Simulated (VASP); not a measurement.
# Moments of LaCo2P2 at several levels of theory

Aim: the magnetic moments of LaCo2P2 at several levels of theory. The starting structure is a computed structure from the Materials Project. The reference starts from ferromagnetic moments.

Method: Kohn-Sham DFT with plane waves and PAW; PBEsol, LDA, PBE and r2SCAN, in VASP 6.6.1.

## Step 1: The starting structure

It takes space group I4/mmm (No. 139, tetragonal). The conventional cell has a = 3.800 Å, b = 3.800 Å, c = 11.014 Å, α = 90.00°, β = 90.00°, γ = 90.00°. Nearest to La lie 8 P at 3.15 Å and 8 Co at 3.35 Å. Nearest to Co lie 4 P at 2.20 Å and 4 Co at 2.69 Å and 4 La at 3.35 Å. P has 4 Co at 2.20 Å and 4 La at 3.15 Å nearest. Farther neighbours are not listed.

Structure file:

```xyz
5
Lattice="-1.9002 1.9002 5.5071 1.9002 -1.9002 5.5071 1.9002 1.9002 -5.5071" Properties=species:S:1:pos:R:3 pbc="T T T"
La    0.0000    0.0000    0.0000
Co    1.9002    0.0000    2.7535
Co    0.0000    1.9002    2.7535
P     0.0000    0.0000    7.1553
P     0.0000    0.0000    3.8588
```

## Step 2: Run with PBEsol

PBEsol restores the gradient expansion of exchange and is tuned for the cells of solids.

Contents of INCAR:

```
SYSTEM = LaCo2P2
PREC = Accurate
ENCUT = 400
EDIFF = 1E-07
NELM = 200
ISMEAR = 1
SIGMA = 0.15
LREAL = .FALSE.
ALGO = Normal
GGA = PS
NBANDS = 31
ISPIN = 2
MAGMOM = 0 2.4 2.4 0 0
LASPH = .TRUE.
LMAXMIX = 6
AMIX = 0.2
BMIX = 1E-04
AMIX_MAG = 0.8
BMIX_MAG = 1E-04
LORBIT = 11
LWAVE = .FALSE.
LCHARG = .FALSE.
KPAR = 8
```

Contents of POSCAR:

```
LaCo2P2
1.0
   -1.9001893235      1.9001893235      5.5070500327
    1.9001893235     -1.9001893235      5.5070500327
    1.9001893235      1.9001893235     -5.5070500327
La Co P
1 2 2
Direct
    0.0000000000      0.0000000000      0.0000000000
    0.2500000000      0.7500000000      0.5000000000
    0.7500000000      0.2500000000      0.5000000000
    0.6496509100      0.6496509100      0.0000000000
    0.3503490900      0.3503490900      0.0000000000
```

Contents of KPOINTS:

```
Automatic mesh
0
Gamma
12 12 12
0 0 0
```

Potentials, in the order of the species: La, Co and P (PBE family, release 64).

Launch:

```sh
> mpirun -np 8 vasp_std
```

Log:

```text
[banner, memory and clock lines left out]
running    8 mpi-ranks, on    1 nodes
 distrk:  each k-point on    1 cores,    8 groups
 distr:  one band on    1 cores,    1 groups

 POSCAR found type information on POSCAR LaCoP
 POSCAR found :  3 types and       5 ions
|                                                                             |
|           W    W    AA    RRRRR   N    N  II  N    N   GGGG   !!!           |
|           W    W   A  A   R    R  NN   N  II  NN   N  G    G  !!!           |
|           W    W  A    A  R    R  N N  N  II  N N  N  G       !!!           |
|           W WW W  AAAAAA  RRRRR   N  N N  II  N  N N  G  GGG   !            |
|           WW  WW  A    A  R   R   N   NN  II  N   NN  G    G                |
|           W    W  A    A  R    R  N    N  II  N    N   GGGG   !!!           |
|                                                                             |
|     For optimal performance we recommend to set                             |
|       NCORE = 2 up to number-of-cores-per-socket                            |
|     NCORE specifies how many cores store one orbital (NPAR=cpu/NCORE).      |
|     This setting can greatly improve the performance of VASP for DFT.       |
|     The default, NCORE=1 might be grossly inefficient on modern             |
|     multi-core architectures or massively parallel machines. Do your        |
|     Unfortunately you need to use the default for GW and RPA                |
|     calculations (for HF NCORE is supported but not extensively tested      |
|     yet).                                                                   |
|                                                                             |

|                                                                             |
|               ----> ADVICE to this user running VASP <----                  |
|                                                                             |
|     You enforced a specific xc type in the INCAR file but a different       |
|     [... a line on the potential file left out ...]
|     I HOPE YOU KNOW WHAT YOU ARE DOING!                                     |
|                                                                             |

 LDA part: xc-table for (Slater+PW92), standard interpolation
 POSCAR, INCAR and KPOINTS ok, starting setup
 FFT: planning ... GRIDC
 FFT: planning ... GRID_SOFT
 FFT: planning ... GRID
 WAVECAR not read
 entering main loop
       N       E                     dE             d eps       ncg     rms          rms(c)
DAV:   1     0.260024086244E+03    0.26002E+03   -0.12479E+04 21412   0.141E+03
DAV:   2    -0.315997742380E+01   -0.26318E+03   -0.23919E+03 20971   0.276E+02
DAV:   3    -0.392382886342E+02   -0.36078E+02   -0.33522E+02 24867   0.116E+02
DAV:   4    -0.421439983935E+02   -0.29057E+01   -0.28474E+01 35891   0.324E+01
DAV:   5    -0.422634914630E+02   -0.11949E+00   -0.11918E+00 31242   0.621E+00    0.268E+01
DAV:   6    -0.467942506942E+02   -0.45308E+01   -0.11028E+02 35234   0.114E+02    0.298E+01
DAV:   7    -0.377512132716E+02    0.90430E+01   -0.28006E+01 30607   0.655E+01    0.102E+01
DAV:   8    -0.378602601888E+02   -0.10905E+00   -0.10105E+01 35985   0.188E+01    0.748E+00
DAV:   9    -0.377816939133E+02    0.78566E-01   -0.18226E+00 34168   0.108E+01    0.229E+00
DAV:  10    -0.377262391033E+02    0.55455E-01   -0.23915E-01 35939   0.406E+00    0.150E+00
DAV:  11    -0.377169672260E+02    0.92719E-02   -0.34623E-02 33636   0.116E+00    0.821E-01
DAV:  12    -0.377167908711E+02    0.17635E-03   -0.99819E-03 35586   0.749E-01    0.355E-01
DAV:  13    -0.377173362285E+02   -0.54536E-03   -0.24022E-03 33214   0.346E-01    0.196E-01
DAV:  14    -0.377175237719E+02   -0.18754E-03   -0.94185E-04 35383   0.223E-01    0.945E-02
DAV:  15    -0.377176206365E+02   -0.96865E-04   -0.24295E-04 35992   0.731E-02    0.638E-02
DAV:  16    -0.377176967786E+02   -0.76142E-04   -0.14337E-04 33791   0.755E-02    0.333E-02
DAV:  17    -0.377177041977E+02   -0.74191E-05   -0.43190E-05 39266   0.390E-02    0.211E-02
DAV:  18    -0.377177148597E+02   -0.10662E-04   -0.50613E-05 32751   0.391E-02    0.121E-02
DAV:  19    -0.377177145025E+02    0.35717E-06   -0.60155E-06 34004   0.174E-02    0.650E-03
DAV:  20    -0.377177151218E+02   -0.61924E-06   -0.70387E-06 33483   0.142E-02    0.393E-03
DAV:  21    -0.377177152675E+02   -0.14573E-06   -0.15395E-06 36186   0.764E-03    0.158E-03
DAV:  22    -0.377177152439E+02    0.23592E-07   -0.18113E-07 19222   0.234E-03
   1 F= -.37717715E+02 E0= -.37718175E+02  d E =0.137941E-02  mag=     1.0094
```

Elapsed: 5.9 min, on 8 MPI ranks of Intel Xeon Platinum 8488C (Sapphire Rapids), shared host; peak memory 5.1 GiB; 46 min of CPU time.

Lines that name or quote the potential files are left out of all logs, and their timing lines are given in words.

Parts of OUTCAR (step 2):

```text
ion  position               nearest neighbor table
   1  0.000  0.000  0.000-   4 3.15   4 3.15   5 3.15   4 3.15   5 3.15   5 3.15   4 3.15   5 3.15
                             2 3.35   3 3.35   3 3.35   2 3.35   3 3.35   2 3.35   2 3.35   3 3.35
   2  0.250  0.750  0.500-   5 2.20   4 2.20   5 2.20   4 2.20   3 2.69   3 2.69   3 2.69   3 2.69
                             1 3.35   1 3.35   1 3.35   1 3.35
   3  0.750  0.250  0.500-   5 2.20   4 2.20   5 2.20   4 2.20   2 2.69   2 2.69   2 2.69   2 2.69
                             1 3.35   1 3.35   1 3.35   1 3.35
   4  0.650  0.650  0.000-   2 2.20   3 2.20   2 2.20   3 2.20   1 3.15   1 3.15   1 3.15   1 3.15

  LATTYP: Found a body centered tetragonal cell.
 ALAT       =     3.8003786470
 C/A-ratio  =     2.8981586017

 Subroutine GETGRP returns: Found 16 space group operations
 (whereof 16 operations were pure point group operations)

The static configuration has the point symmetry D_4h.

 Found    163 irreducible k-points:

   k-points           NKPTS =    163   k-points in BZ     NKDIM =    163   number of bands    NBANDS=     31

   dimension x,y,z NGX =    40 NGY =   40 NGZ =   40
   dimension x,y,z NGXF=    80 NGYF=   80 NGZF=   80

   ENCUT  =  400.0 eV  29.40 Ry    5.42 a.u.   9.99  9.99  9.99*2*pi/ulx,y,z

   NELECT =      39.0000    total number of electrons

 k-points in reciprocal lattice and weights: Automatic mesh
   0.00000000  0.00000000  0.00000000       0.001
   0.08333333  0.00000000 -0.00000000       0.005
   0.16666667  0.00000000  0.00000000       0.005
   0.25000000  0.00000000 -0.00000000       0.005
   0.33333333 -0.00000000  0.00000000       0.005
   0.41666667  0.00000000 -0.00000000       0.005
   0.50000000  0.00000000 -0.00000000       0.002
   0.08333333  0.08333333 -0.00000000       0.005
   0.16666667  0.08333333 -0.00000000       0.009
[...]
-0.41666667 -0.41666667  0.41666667       0.001
   0.50000000  0.50000000  0.50000000       0.001

 average (electrostatic) potential at core
       1 -93.6958       2 -78.4209       3 -78.4209       4 -78.7566       5 -78.7566

 E-fermi :   9.9752

 spin component 1
 k-point     1 :       0.0000    0.0000    0.0000
  band No.  band energies     occupation
    ...
     16       8.6401      1.00000
     17       8.8557      1.00000
     18       8.8557      1.00000
     19       9.1806      1.00000
     20       9.2357      1.00000
     21      11.5121     -0.00000
     22      11.5121     -0.00000
     23      11.9776     -0.00000
     24      12.1338     -0.00000
     25      12.4530     -0.00000
    ...

 k-point     2 :       0.0833    0.0000   -0.0000
  band No.  band energies     occupation
    ...
     16       8.6051      1.00000
     17       8.7599      1.00000
     18       8.8055      1.00000
     19       9.2849      1.00000
     20       9.2978      1.00000
     21      11.4033     -0.00000
     22      11.4154     -0.00000
     23      12.0436     -0.00000
     24      12.1446     -0.00000
     25      12.4482     -0.00000
    ...

 k-point     3 :       0.1667    0.0000    0.0000
  band No.  band energies     occupation
    ...
     16       8.4916      1.00000
     17       8.5698      1.00000
     18       8.6850      1.00000
     19       9.3902      1.00000
     20       9.5030      1.00004
     21      11.1301     -0.00000
     22      11.3251     -0.00000
     23      12.1475     -0.00000
     24      12.1661     -0.00000
     25      12.4352     -0.00000
    ...

 k-point     4 :       0.2500    0.0000   -0.0000
  band No.  band energies     occupation
    ...
     16       8.3344      1.00000
     17       8.3399      1.00000
     18       8.5913      1.00000
     19       9.3873      1.00000
     20       9.7732      1.03354
     21      10.8376     -0.00000
     22      11.5176     -0.00000
     23      11.9641     -0.00000
     24      12.2103     -0.00000
     25      12.4223     -0.00000
    ...

 k-point     5 :       0.3333   -0.0000    0.0000
  band No.  band energies     occupation
    ...
     15       8.0633      1.00000
     16       8.0726      1.00000
     17       8.2473      1.00000
     18       8.5233      1.00000
     19       9.4547      1.00001
     20       9.9872      0.43252
     21      10.7200     -0.00000
     22      11.4832     -0.00000
     23      11.8713     -0.00000
     24      12.2692     -0.00000
    ...

 k-point     6 :       0.4167    0.0000   -0.0000
  band No.  band energies     occupation
    ...
     15       7.7845      1.00000
     16       7.8839      1.00000
     17       8.1973      1.00000
     18       8.3897      1.00000
     19       9.7644      1.03159
     20      10.0077      0.32114
     21      10.8876     -0.00000
     22      10.9065     -0.00000
     23      12.1109     -0.00000
     24      12.3124     -0.00000
    ...

  Total       -2.1699868     -2.1699868     -1.3115771      0.0000000      0.0000000      0.0000000
  in kB      -43.7114201    -43.7114201    -26.4199294      0.0000000      0.0000000      0.0000000
  external PRESSURE =     -37.9475899 kB  Pullay stress =       0.0000000 kB

  energy-cutoff  :      400.00
  volume of cell :       79.54
      direct lattice vectors                 reciprocal lattice vectors
    -1.900189324  1.900189324  5.507050033     0.000000000  0.263131675  0.090792711
     1.900189324 -1.900189324  5.507050033     0.263131675  0.000000000  0.090792711
     1.900189324  1.900189324 -5.507050033     0.263131675  0.263131675  0.000000000

 POSITION                                       TOTAL-FORCE (eV/Angst)
 -----------------------------------------------------------------------------------
      0.00000      0.00000      0.00000         0.000000      0.000000     -0.000000
      1.90019      0.00000      2.75353         0.000000      0.000000     -0.000000
      0.00000      1.90019      2.75353         0.000000      0.000000     -0.000000
      0.00000      0.00000      7.15532         0.000000      0.000000     -0.320096
      0.00000      0.00000      3.85878        -0.000000     -0.000000      0.320096
 -----------------------------------------------------------------------------------
    total drift:                                0.000000     -0.000000     -0.000000

  FREE ENERGIE OF THE ION-ELECTRON SYSTEM (eV)
  ---------------------------------------------------
  free  energy   TOTEN  =       -37.7177152439 eV

  energy  without entropy=      -37.7190946517  energy(sigma->0) =      -37.71817505

 total charge
# of ion       s       p       d       f       tot
--------------------------------------------------
    1        2.022   5.629   0.745   0.163   8.559
    2        0.461   0.608   7.505   0.000   8.574
    3        0.461   0.608   7.505   0.000   8.574
    4        1.021   1.464   0.000   0.000   2.485
    5        1.021   1.464   0.000   0.000   2.485
--------------------------------------------------
tot          4.987   9.773  15.755   0.163  30.677

 magnetization (x)
# of ion       s       p       d       f       tot
--------------------------------------------------
    1       -0.001   0.001   0.007  -0.001   0.006
    2        0.008  -0.001   0.488   0.000   0.495
    3        0.008  -0.001   0.488   0.000   0.495
    4        0.002   0.007   0.000   0.000   0.009
    5        0.002   0.007   0.000   0.000   0.009
--------------------------------------------------
tot          0.018   0.012   0.984  -0.001   1.013

[... 6 further parts left out ...]
```

The PAW data sets were made with PBE, which is usual practice but a small mismatch for other functionals. At this level the cell is under a tension of 3.8 GPa, so at these settings it is away from equilibrium.

PBEsol: the moments inside the Co spheres have a mean size of 0.49 μB, and the cell carries 1.01 μB, with no gap.

## Step 3: Run with LDA

LDA, the lowest rung, knows the local density alone.

Changes to INCAR since step 2:

```diff
@@ -9,3 +9,3 @@
 ALGO = Normal
-GGA = PS
+GGA = CA
 NBANDS = 31
```

POSCAR is that of step 2.

KPOINTS is that of step 2.

Potentials, in the order of the species: La, Co and P (LDA family, release 64).

Launch:

```sh
> mpirun -np 8 vasp_std
```

Log:

```text
[banner, memory and clock lines left out]
running    8 mpi-ranks, on    1 nodes
[...]
[... a notice as in an earlier step ...]

 LDA part: xc-table for (Slater(with rela. corr.)+CA(PZ))
 , standard interpolation
 POSCAR, INCAR and KPOINTS ok, starting setup
[...]
entering main loop
       N       E                     dE             d eps       ncg     rms          rms(c)
DAV:   1     0.256761202447E+03    0.25676E+03   -0.12496E+04 21468   0.143E+03
DAV:   2    -0.447183786246E+01   -0.26123E+03   -0.23732E+03 20923   0.277E+02
DAV:   3    -0.402823192612E+02   -0.35810E+02   -0.33216E+02 24588   0.116E+02
DAV:   4    -0.431744740267E+02   -0.28922E+01   -0.28328E+01 35812   0.324E+01
[...]
DAV:  17    -0.394476450108E+02   -0.26184E-05   -0.56228E-06 33274   0.196E-02    0.114E-02
DAV:  18    -0.394476454058E+02   -0.39504E-06   -0.16142E-06 33605   0.112E-02    0.508E-03
DAV:  19    -0.394476453952E+02    0.10568E-07   -0.52677E-07 28718   0.716E-03
   1 F= -.39447645E+02 E0= -.39448901E+02  d E =0.376541E-02  mag=     0.9109
```

Run time: 5.1 min. Hardware: 8 MPI ranks; peak memory 4.6 GiB; 41 min of CPU time.

Parts of OUTCAR (step 3):

```text
  Total       -4.2060185     -4.2060185     -2.6045073      0.0000000      0.0000000     -0.0000000
  in kB      -84.7244981    -84.7244981    -52.4642408      0.0000000      0.0000000     -0.0000000
  external PRESSURE =     -73.9710790 kB  Pullay stress =       0.0000000 kB

 POSITION                                       TOTAL-FORCE (eV/Angst)
 -----------------------------------------------------------------------------------
      0.00000      0.00000      0.00000        -0.000000     -0.000000      0.000000
      1.90019      0.00000      2.75353        -0.000000     -0.000000      0.000000
      0.00000      1.90019      2.75353        -0.000000     -0.000000      0.000000
      0.00000      0.00000      7.15532         0.000000      0.000000     -0.070227
      0.00000      0.00000      3.85878        -0.000000     -0.000000      0.070227
 -----------------------------------------------------------------------------------
    total drift:                                0.000000     -0.000000     -0.000000

  FREE ENERGIE OF THE ION-ELECTRON SYSTEM (eV)
  ---------------------------------------------------
  free  energy   TOTEN  =       -39.4476453952 eV

  energy  without entropy=      -39.4514108074  energy(sigma->0) =      -39.44890053

 magnetization (x)
# of ion       s       p       d       f       tot
--------------------------------------------------
    1       -0.000   0.001   0.008  -0.001   0.008
    2        0.007   0.001   0.431   0.000   0.439
    3        0.007   0.001   0.431   0.000   0.439
    4        0.001   0.007   0.000   0.000   0.008
    5        0.001   0.007   0.000   0.000   0.008
--------------------------------------------------
tot          0.016   0.017   0.869  -0.001   0.901

[... 2 parts as in an earlier step ...]

[... 1 further part left out ...]
[key lines of the parts left out:]
E-fermi :   9.9289
```

LDA: the moments inside the Co spheres have a mean size of 0.44 μB, and the cell carries 0.91 μB, with no gap.

## Step 4: Run with PBE

PBE, the usual starting point, adds the gradient of the density.

Changes to INCAR since step 3:

```diff
@@ -9,3 +9,3 @@
 ALGO = Normal
-GGA = CA
+GGA = PE
 NBANDS = 31
```

POSCAR is that of step 3.

KPOINTS is that of step 3.

PAW data sets: La, Co and P (PBE family, release 64).

Launch:

```sh
> mpirun -np 8 vasp_std
```

Log:

```text
[banner, memory and clock lines left out]
running    8 mpi-ranks, on    1 nodes
[...]
[... a notice as in an earlier step ...]

 LDA part: xc-table for (Slater+PW92), standard interpolation
 POSCAR, INCAR and KPOINTS ok, starting setup
[...]
entering main loop
       N       E                     dE             d eps       ncg     rms          rms(c)
DAV:   1     0.263561803141E+03    0.26356E+03   -0.12516E+04 21420   0.141E+03
DAV:   2     0.925293418213E-01   -0.26347E+03   -0.23929E+03 20978   0.276E+02
DAV:   3    -0.358277498744E+02   -0.35920E+02   -0.33400E+02 24816   0.116E+02
DAV:   4    -0.387081939290E+02   -0.28804E+01   -0.28256E+01 35897   0.322E+01
[...]
DAV:  19    -0.347792390834E+02    0.32459E-06   -0.17979E-07 20536   0.309E-03    0.216E-03
DAV:  20    -0.347792389464E+02    0.13696E-06   -0.18268E-07 17703   0.338E-03    0.782E-04
DAV:  21    -0.347792388756E+02    0.70798E-07   -0.45204E-08 14011   0.228E-03
   1 F= -.34779239E+02 E0= -.34779446E+02  d E =0.620587E-03  mag=     1.0234
```

The job ended after 5.5 min (8 MPI ranks; peak memory 5.1 GiB).

Parts of OUTCAR (step 4):

```text
  Total        0.6264150      0.6264150      1.0637471      0.0000000      0.0000000     -0.0000000
  in kB       12.6182743     12.6182743     21.4277321      0.0000000      0.0000000     -0.0000000
  external PRESSURE =      15.5547603 kB  Pullay stress =       0.0000000 kB

 POSITION                                       TOTAL-FORCE (eV/Angst)
 -----------------------------------------------------------------------------------
      0.00000      0.00000      0.00000         0.000000      0.000000     -0.000000
      1.90019      0.00000      2.75353         0.000000      0.000000     -0.000000
      0.00000      1.90019      2.75353         0.000000      0.000000     -0.000000
      0.00000      0.00000      7.15532         0.000000      0.000000     -0.525907
      0.00000      0.00000      3.85878        -0.000000     -0.000000      0.525907
 -----------------------------------------------------------------------------------
    total drift:                               -0.000000     -0.000000     -0.000000

  FREE ENERGIE OF THE ION-ELECTRON SYSTEM (eV)
  ---------------------------------------------------
  free  energy   TOTEN  =       -34.7792388756 eV

  energy  without entropy=      -34.7798594628  energy(sigma->0) =      -34.77944574

 magnetization (x)
# of ion       s       p       d       f       tot
--------------------------------------------------
    1       -0.000   0.001   0.007  -0.002   0.005
    2        0.008  -0.003   0.500   0.000   0.505
    3        0.008  -0.003   0.500   0.000   0.505
    4        0.002   0.008   0.000   0.000   0.010
    5        0.002   0.008   0.000   0.000   0.010
--------------------------------------------------
tot          0.018   0.011   1.006  -0.002   1.034

[... 2 parts as in an earlier step ...]

[... 1 further part left out ...]
[key lines of the parts left out:]
E-fermi :  10.1015
```

PBE: the moments inside the Co spheres have a mean size of 0.51 μB, and the cell carries 1.02 μB, with no gap.

[end of part 1 of 2]

[Lines on the potential files, build, host, timing and source positions are cut from VASP's logs without a mark.]

[Logs are printed without paths, hosts, clocks, repeated set-up lines and the standing remarks that a program may print on its own settings, such as how far it seeks lower states.]

[Hosts, paths, dates, database ids (printed as entryN), source tags and the programs' standing remarks are cut or masked in the printed files.]
